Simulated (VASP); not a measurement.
# Cr2CoO4 (Fd-3m) in VASP: single point with LDA+U

Aim: the single point of Cr2CoO4 with LDA+U.

Everything below comes from runs of VASP 6.6.1. Logs are shortened: lines on timing, memory, paths and dates and some standing lists are left out, and cuts for length are marked.

**1. The cell of the first run**

Symmetry: Fd-3m, No. 227, cubic system. The conventional cell has a = 8.235 Å, b = 8.235 Å, c = 8.235 Å, α = 90.00°, β = 90.00°, γ = 90.00°. Cr (site symmetry -3m) has 6 O at 1.97 Å within 2.6 Å. Within 2.6 Å of Co (site symmetry -43m) lie 4 O at 1.94 Å. Within 2.7 Å of O (site symmetry 3m) lie 1 Co at 1.94 Å and 3 Cr at 1.97 Å and 3 O at 2.65 Å.

**2. Single point, LDA+U, collinear spin, ferromagnetic start**

Input file INCAR:

```
PREC = Accurate ; ENCUT = 520
EDIFF = 1E-6 ; ISMEAR = 0
SIGMA = 0.02 ; LREAL = F
LASPH = T ; NELM = 150
ALGO = Normal ; ISIF = 2
LWAVE = F ; LCHARG = F
ISPIN = 2 ; MAGMOM = 3 3 3 3 3 3 0 0 0 0 0 0 0 0
LORBIT = 11 ; LMAXMIX = 4
LDAU = T ; LDAUTYPE = 2
LDAUL = 2 2 -1 ; LDAUU = 3.7 3.32 0
LDAUJ = 0 0 0 ; LDAUPRINT = 1
NBANDS = 74
```

Input file KPOINTS:

```
Automatic mesh
0
Gamma
  4 4 4
```

Input file POSCAR:

```
Cr2CoO4
1.0
    0.0000000000      4.1173098069      4.1173098069
    4.1173098069      0.0000000000      4.1173098069
    4.1173098069      4.1173098069      0.0000000000
Cr Co O
4 2 8
Direct
    0.1250000000      0.1250000000      0.1250000000
    0.6250000000      0.1250000000      0.1250000000
    0.1250000000      0.1250000000      0.6250000000
    0.1250000000      0.6250000000      0.1250000000
    0.7500000000      0.7500000000      0.7500000000
    0.5000000000      0.5000000000      0.5000000000
    0.8863552845      0.8863552845      0.8863552845
    0.9090658534      0.3636447155      0.3636447155
    0.8863552845      0.8863552845      0.3409341466
    0.3636447155      0.9090658534      0.3636447155
    0.3409341466      0.8863552845      0.8863552845
    0.3636447155      0.3636447155      0.3636447155
    0.8863552845      0.3409341466      0.8863552845
    0.3636447155      0.3636447155      0.9090658534
```

Potentials or basis: VASP PAW LDA potentials, release 64 (Cr_pv, Co, O).

Command:

```console
cat potpaw_LDA.64/Cr_pv/POTCAR potpaw_LDA.64/Co/POTCAR potpaw_LDA.64/O/POTCAR > POTCAR
mpirun -np 1 vasp_std > vasp.out
```

OUTCAR:

```text
PREC = Accurate
   ENCUT = 520
   EDIFF = 1E-6
   ISMEAR = 0
   LREAL = F
   LASPH = T
   NELM = 150
   ISIF = 2
   ISPIN = 2
   LORBIT = 11

 ion  position               nearest neighbor table
   1  0.125  0.125  0.125-   8 1.97   9 1.97  10 1.97  11 1.97  13 1.97  14 1.97   2 2.91   3 2.91
                             4 2.91   3 2.91   4 2.91   2 2.91
   2  0.625  0.125  0.125-   7 1.97  12 1.97  10 1.97   9 1.97  13 1.97  14 1.97   1 2.91   3 2.91
                             4 2.91   1 2.91   3 2.91   4 2.91
   3  0.125  0.125  0.625-   7 1.97  12 1.97  10 1.97  11 1.97   8 1.97  13 1.97   1 2.91   1 2.91
                             2 2.91   4 2.91   4 2.91   2 2.91
   4  0.125  0.625  0.125-   7 1.97  12 1.97   9 1.97  11 1.97   8 1.97  14 1.97   1 2.91   3 2.91
                             1 2.91   2 2.91   3 2.91   2 2.91
   5  0.750  0.750  0.750-   9 1.94  11 1.94  13 1.94   7 1.94
   6  0.500  0.500  0.500-   8 1.94  10 1.94  14 1.94  12 1.94
   7  0.886  0.886  0.886-   5 1.94   3 1.97   4 1.97   2 1.97
   8  0.909  0.364  0.364-   6 1.94   1 1.97   4 1.97   3 1.97
   9  0.886  0.886  0.341-   5 1.94   1 1.97   4 1.97   2 1.97
  10  0.364  0.909  0.364-   6 1.94   1 1.97   3 1.97   2 1.97
  11  0.341  0.886  0.886-   5 1.94   1 1.97   4 1.97   3 1.97
  12  0.364  0.364  0.364-   6 1.94   3 1.97   4 1.97   2 1.97
  13  0.886  0.341  0.886-   5 1.94   1 1.97   3 1.97   2 1.97
  14  0.364  0.364  0.909-   6 1.94   1 1.97   4 1.97   2 1.97

  LATTYP: Found a face centered cubic cell.
 ALAT       =     8.2346196138

  Lattice vectors:

 A1 = (   0.0000000000,   4.1173098069,   4.1173098069)
 A2 = (   4.1173098069,   0.0000000000,   4.1173098069)
 A3 = (   4.1173098069,   4.1173098069,   0.0000000000)

Analysis of symmetry for initial positions (statically):
=====================================================================
 Subroutine PRICEL returns:
 Original cell was already a primitive cell.

 Routine SETGRP: Setting up the symmetry group for a
 face centered cubic supercell.

 Subroutine GETGRP returns: Found 48 space group operations
 (whereof 24 operations were pure point group operations)
 out of a pool of 48 trial point group operations.

The static configuration has the point symmetry T_d .
 The point group associated with its full space group is O_h .

Analysis of symmetry for dynamics (positions and initial velocities):
=====================================================================
 Subroutine PRICEL returns:
 Original cell was already a primitive cell.

 Routine SETGRP: Setting up the symmetry group for a
 face centered cubic supercell.

 Subroutine GETGRP returns: Found 48 space group operations
 (whereof 24 operations were pure point group operations)
 out of a pool of 48 trial point group operations.

The dynamic configuration has the point symmetry T_d .
 The point group associated with its full space group is O_h .

Analysis of structural, dynamic, and magnetic symmetry:
=====================================================================
 Subroutine PRICEL returns:
 Original cell was already a primitive cell.

 Routine SETGRP: Setting up the symmetry group for a
 face centered cubic supercell.

 Subroutine GETGRP returns: Found 48 space group operations
 (whereof 24 operations were pure point group operations)
 out of a pool of 48 trial point group operations.

The overall configuration has the point symmetry T_d .
 The point group associated with its full space group is O_h .

 Subroutine INISYM returns: Found 48 space group operations
 (whereof 24 operations are pure point group operations),
 and found     1 'primitive' translations

----------------------------------------------------------------------------------------

                                     Primitive cell

  volume of cell :     139.5952

[... 142 lines left out ...]
spin component  1
[... 182 lines left out ...]
  o =  0.1288  v =  0.0000  0.0000  0.0000  0.0000  0.0000  0.0000 -0.9999 -0.0000  0.0112 -0.0000      0.0000  0.0000  0.0000  0.0000  0.0000  0.0000  0.0000  0.0000  0.0000  0.0000
  o =  0.1288  v =  0.0000  0.0000  0.0000  0.0000  0.0000  1.0000  0.0000  0.0000  0.0000  0.0000      0.0000  0.0000  0.0000  0.0000  0.0000  0.0000  0.0000  0.0000  0.0000  0.0000
  o =  0.1288  v =  0.0000  0.0000  0.0000  0.0000  0.0000  0.0000 -0.0112 -0.0000 -0.9999 -0.0000      0.0000  0.0000  0.0000  0.0000  0.0000  0.0000  0.0000  0.0000  0.0000  0.0000
  o =  0.9568  v =  0.0000  0.0000  0.0000  0.0000  0.0000  0.0000 -0.0000  0.9953 -0.0000 -0.0966      0.0000  0.0000  0.0000  0.0000  0.0000  0.0000  0.0000  0.0000  0.0000  0.0000
  o =  0.9568  v =  0.0000  0.0000  0.0000  0.0000  0.0000  0.0000 -0.0000  0.0966 -0.0000  0.9953      0.0000  0.0000  0.0000  0.0000  0.0000  0.0000  0.0000  0.0000  0.0000  0.0000
  o =  0.9658  v =  0.0000 -0.0000 -0.3340  0.0000 -0.9426  0.0000  0.0000  0.0000  0.0000  0.0000      0.0000  0.0000  0.0000  0.0000  0.0000  0.0000  0.0000  0.0000  0.0000  0.0000
  o =  0.9658  v =  0.0000 -0.0000 -0.9426  0.0000  0.3340  0.0000  0.0000  0.0000  0.0000  0.0000      0.0000  0.0000  0.0000  0.0000  0.0000  0.0000  0.0000  0.0000  0.0000  0.0000
  o =  0.9871  v =  0.0000  0.0833  0.0000  0.9965 -0.0000  0.0000  0.0000  0.0000  0.0000  0.0000      0.0000  0.0000  0.0000  0.0000  0.0000  0.0000  0.0000  0.0000  0.0000  0.0000
  o =  0.9871  v =  1.0000  0.0000  0.0000  0.0000  0.0000  0.0000  0.0000  0.0000  0.0000  0.0000      0.0000  0.0000  0.0000  0.0000  0.0000  0.0000  0.0000  0.0000  0.0000  0.0000
  o =  0.9871  v =  0.0000  0.9965 -0.0000 -0.0833  0.0000  0.0000  0.0000  0.0000  0.0000  0.0000      0.0000  0.0000  0.0000  0.0000  0.0000  0.0000  0.0000  0.0000  0.0000  0.0000

 number of electron     114.0000030 magnetization      17.9991124

 Free energy of the ion-electron system (eV)
  ---------------------------------------------------
  ext. energy  EPLUGINS =         0.00000000
  ---------------------------------------------------
  free energy    TOTEN  =      -114.04934485 eV

  energy without entropy =     -114.04934485  energy(sigma->0) =     -114.04934485

 E-fermi :   6.0878     XC(G=0): -12.4147

 val. band max:        5.9596273621   @ k =   0.5000   0.5000   0.0000
 cond. band min:       7.8436900556   @ k =   0.5000   0.0000   0.0000
 fundamental gap:      1.8840626936
 Fermi energy:         6.0877987765

 spin component 1

 k-point     1 :       0.0000    0.0000    0.0000
  band No.  band energies     occupation
      1     -37.5137      1.00000
      2     -37.3467      1.00000
      3     -37.3467      1.00000
      4     -37.3467      1.00000
      5     -37.2620      1.00000
      6     -37.2620      1.00000
[... 565 lines left out ...]
     68       8.9646      0.00000
     69       9.2204      0.00000
 Fermi energy:         6.0877987765

 spin component 2

 k-point     1 :       0.0000    0.0000    0.0000
  band No.  band energies     occupation
      1     -34.7979      1.00000
      2     -34.5961      1.00000
      3     -34.5961      1.00000
      4     -34.5961      1.00000
      5     -34.4854      1.00000
      6     -34.4854      1.00000
[... 565 lines left out ...]
     68      10.9952      0.00000
     69      11.3945      0.00000
 [bands above 69 left out]

------------------------ aborting loop because EDIFF is reached ----------------------------------------

  FORCE on cell =-STRESS in cart. coord.  units (eV):
  Direction    XX          YY          ZZ          XY          YZ          ZX
  --------------------------------------------------------------------------------------
  -------------------------------------------------------------------------------------
  Total        3.6369244      3.6369244      3.6369244      0.0000000      0.0000000     -0.0000000
  in kB       41.7420934     41.7420934     41.7420934      0.0000000      0.0000000     -0.0000000
  external PRESSURE =      41.7420934 kB  Pullay stress =       0.0000000 kB

 VOLUME and BASIS-vectors are now :
 -----------------------------------------------------------------------------
  energy-cutoff  :      520.00
  volume of cell :      139.60
      direct lattice vectors                 reciprocal lattice vectors
     0.000000000  4.117309807  4.117309807    -0.121438518  0.121438518  0.121438518
     4.117309807  0.000000000  4.117309807     0.121438518 -0.121438518  0.121438518
     4.117309807  4.117309807  0.000000000     0.121438518  0.121438518 -0.121438518

 POSITION                                       TOTAL-FORCE (eV/Angst)
 -----------------------------------------------------------------------------------
      1.02933      1.02933      1.02933         0.000000      0.000000     -0.000000
      1.02933      3.08798      3.08798         0.000000      0.000000     -0.000000
      3.08798      3.08798      1.02933        -0.000000      0.000000      0.000000
      3.08798      1.02933      3.08798         0.000000      0.000000     -0.000000
      6.17596      6.17596      6.17596         0.000000      0.000000     -0.000000
      4.11731      4.11731      4.11731        -0.000000      0.000000      0.000000
      7.29880      7.29880      7.29880        -0.238256     -0.238256     -0.238256
      2.99448      5.24014      5.24014         0.238256     -0.238256     -0.238256
      5.05313      5.05313      7.29880         0.238256      0.238256     -0.238256
      5.24014      2.99448      5.24014        -0.238256      0.238256     -0.238256
      7.29880      5.05313      5.05313        -0.238256      0.238256      0.238256
      2.99448      2.99448      2.99448         0.238256      0.238256      0.238256
      5.05313      7.29880      5.05313         0.238256     -0.238256      0.238256
      5.24014      5.24014      2.99448        -0.238256     -0.238256      0.238256
 -----------------------------------------------------------------------------------
    total drift:                                0.000000     -0.000000      0.000000

  FREE ENERGIE OF THE ION-ELECTRON SYSTEM (eV)
  ---------------------------------------------------
  free  energy   TOTEN  =      -114.0493448512 eV

  energy  without entropy=     -114.0493448512  energy(sigma->0) =     -114.04934485

 total charge

# of ion       s       p       d       tot
------------------------------------------
    1        0.317   6.392   4.109  10.817
    2        0.317   6.392   4.109  10.817
    3        0.317   6.392   4.109  10.817
    4        0.317   6.392   4.109  10.817
    5        0.361   0.457   7.166   7.984
    6        0.361   0.457   7.166   7.984
    7        1.542   3.514   0.000   5.056
    8        1.542   3.514   0.000   5.056
    9        1.542   3.514   0.000   5.056
   10        1.542   3.514   0.000   5.056
   11        1.542   3.514   0.000   5.056
   12        1.542   3.514   0.000   5.056
   13        1.542   3.514   0.000   5.056
   14        1.542   3.514   0.000   5.056
--------------------------------------------------
tot         14.322  54.593  30.766  99.682

 magnetization (x)

# of ion       s       p       d       tot
------------------------------------------
    1        0.030   0.027   2.900   2.957
    2        0.030   0.027   2.900   2.957
    3        0.030   0.027   2.900   2.957
    4        0.030   0.027   2.900   2.957
    5        0.021   0.059   2.592   2.671
    6        0.021   0.059   2.592   2.671
    7        0.001   0.030   0.000   0.031
    8        0.001   0.030   0.000   0.031
    9        0.001   0.030   0.000   0.031
   10        0.001   0.030   0.000   0.031
   11        0.001   0.030   0.000   0.031
   12        0.001   0.030   0.000   0.031
   13        0.001   0.030   0.000   0.031
   14        0.001   0.030   0.000   0.031
--------------------------------------------------
tot          0.169   0.467  16.782  17.417
```

Wall time 11 min (1 thread of AMD EPYC, shared host); peak memory 0.31 GiB.

Results:

```yaml
Free_energy: -114.0493 eV
Pressure: 4.2 GPa
Largest_force: 0.413 eV/Å
Band_gap_on_the_k_mesh: 1.88 eV (least direct gap 1.93 eV)
Net_moment: 18.00 μB per cell
Site_moments: Cr +2.96; Co +2.67; O +0.03 μB
Valence_electrons_inside_the_program's_atomic_spheres: Cr 10.82; Co 7.98; O 5.06
```

Forces in eV/Å, atoms in the order of the input:
```
Cr   0.000  0.000  0.000
Cr   0.000  0.000  0.000
Cr   0.000  0.000  0.000
Cr   0.000  0.000  0.000
Co   0.000  0.000  0.000
Co   0.000  0.000  0.000
O   -0.238 -0.238 -0.238
O    0.238 -0.238 -0.238
O    0.238  0.238 -0.238
O   -0.238  0.238 -0.238
O   -0.238  0.238  0.238
O    0.238  0.238  0.238
O    0.238 -0.238  0.238
O   -0.238 -0.238  0.238
```

Eigenvalues of the final occupation matrices:
```
    site  spin  trace               eigenvalues
site 1 d     1   3.52  0.33 0.33 0.95 0.95 0.95
site 1 d     2   0.62  0.05 0.06 0.06 0.23 0.23
site 2 d     1   3.52  0.33 0.33 0.95 0.95 0.95
site 2 d     2   0.62  0.05 0.06 0.06 0.23 0.23
site 3 d     1   3.52  0.33 0.33 0.95 0.95 0.95
site 3 d     2   0.62  0.05 0.06 0.06 0.23 0.23
site 4 d     1   3.52  0.33 0.33 0.95 0.95 0.95
site 4 d     2   0.62  0.05 0.06 0.06 0.23 0.23
site 5 d     1   4.89  0.97 0.97 0.99 0.99 0.99
site 5 d     2   2.30  0.13 0.13 0.13 0.96 0.96
site 6 d     1   4.89  0.97 0.97 0.99 0.99 0.99
site 6 d     2   2.30  0.13 0.13 0.13 0.96 0.96
```

Caveat: the cell stands under pressure; the run started ferromagnetic, and an antiferromagnetic order may lie lower in energy.
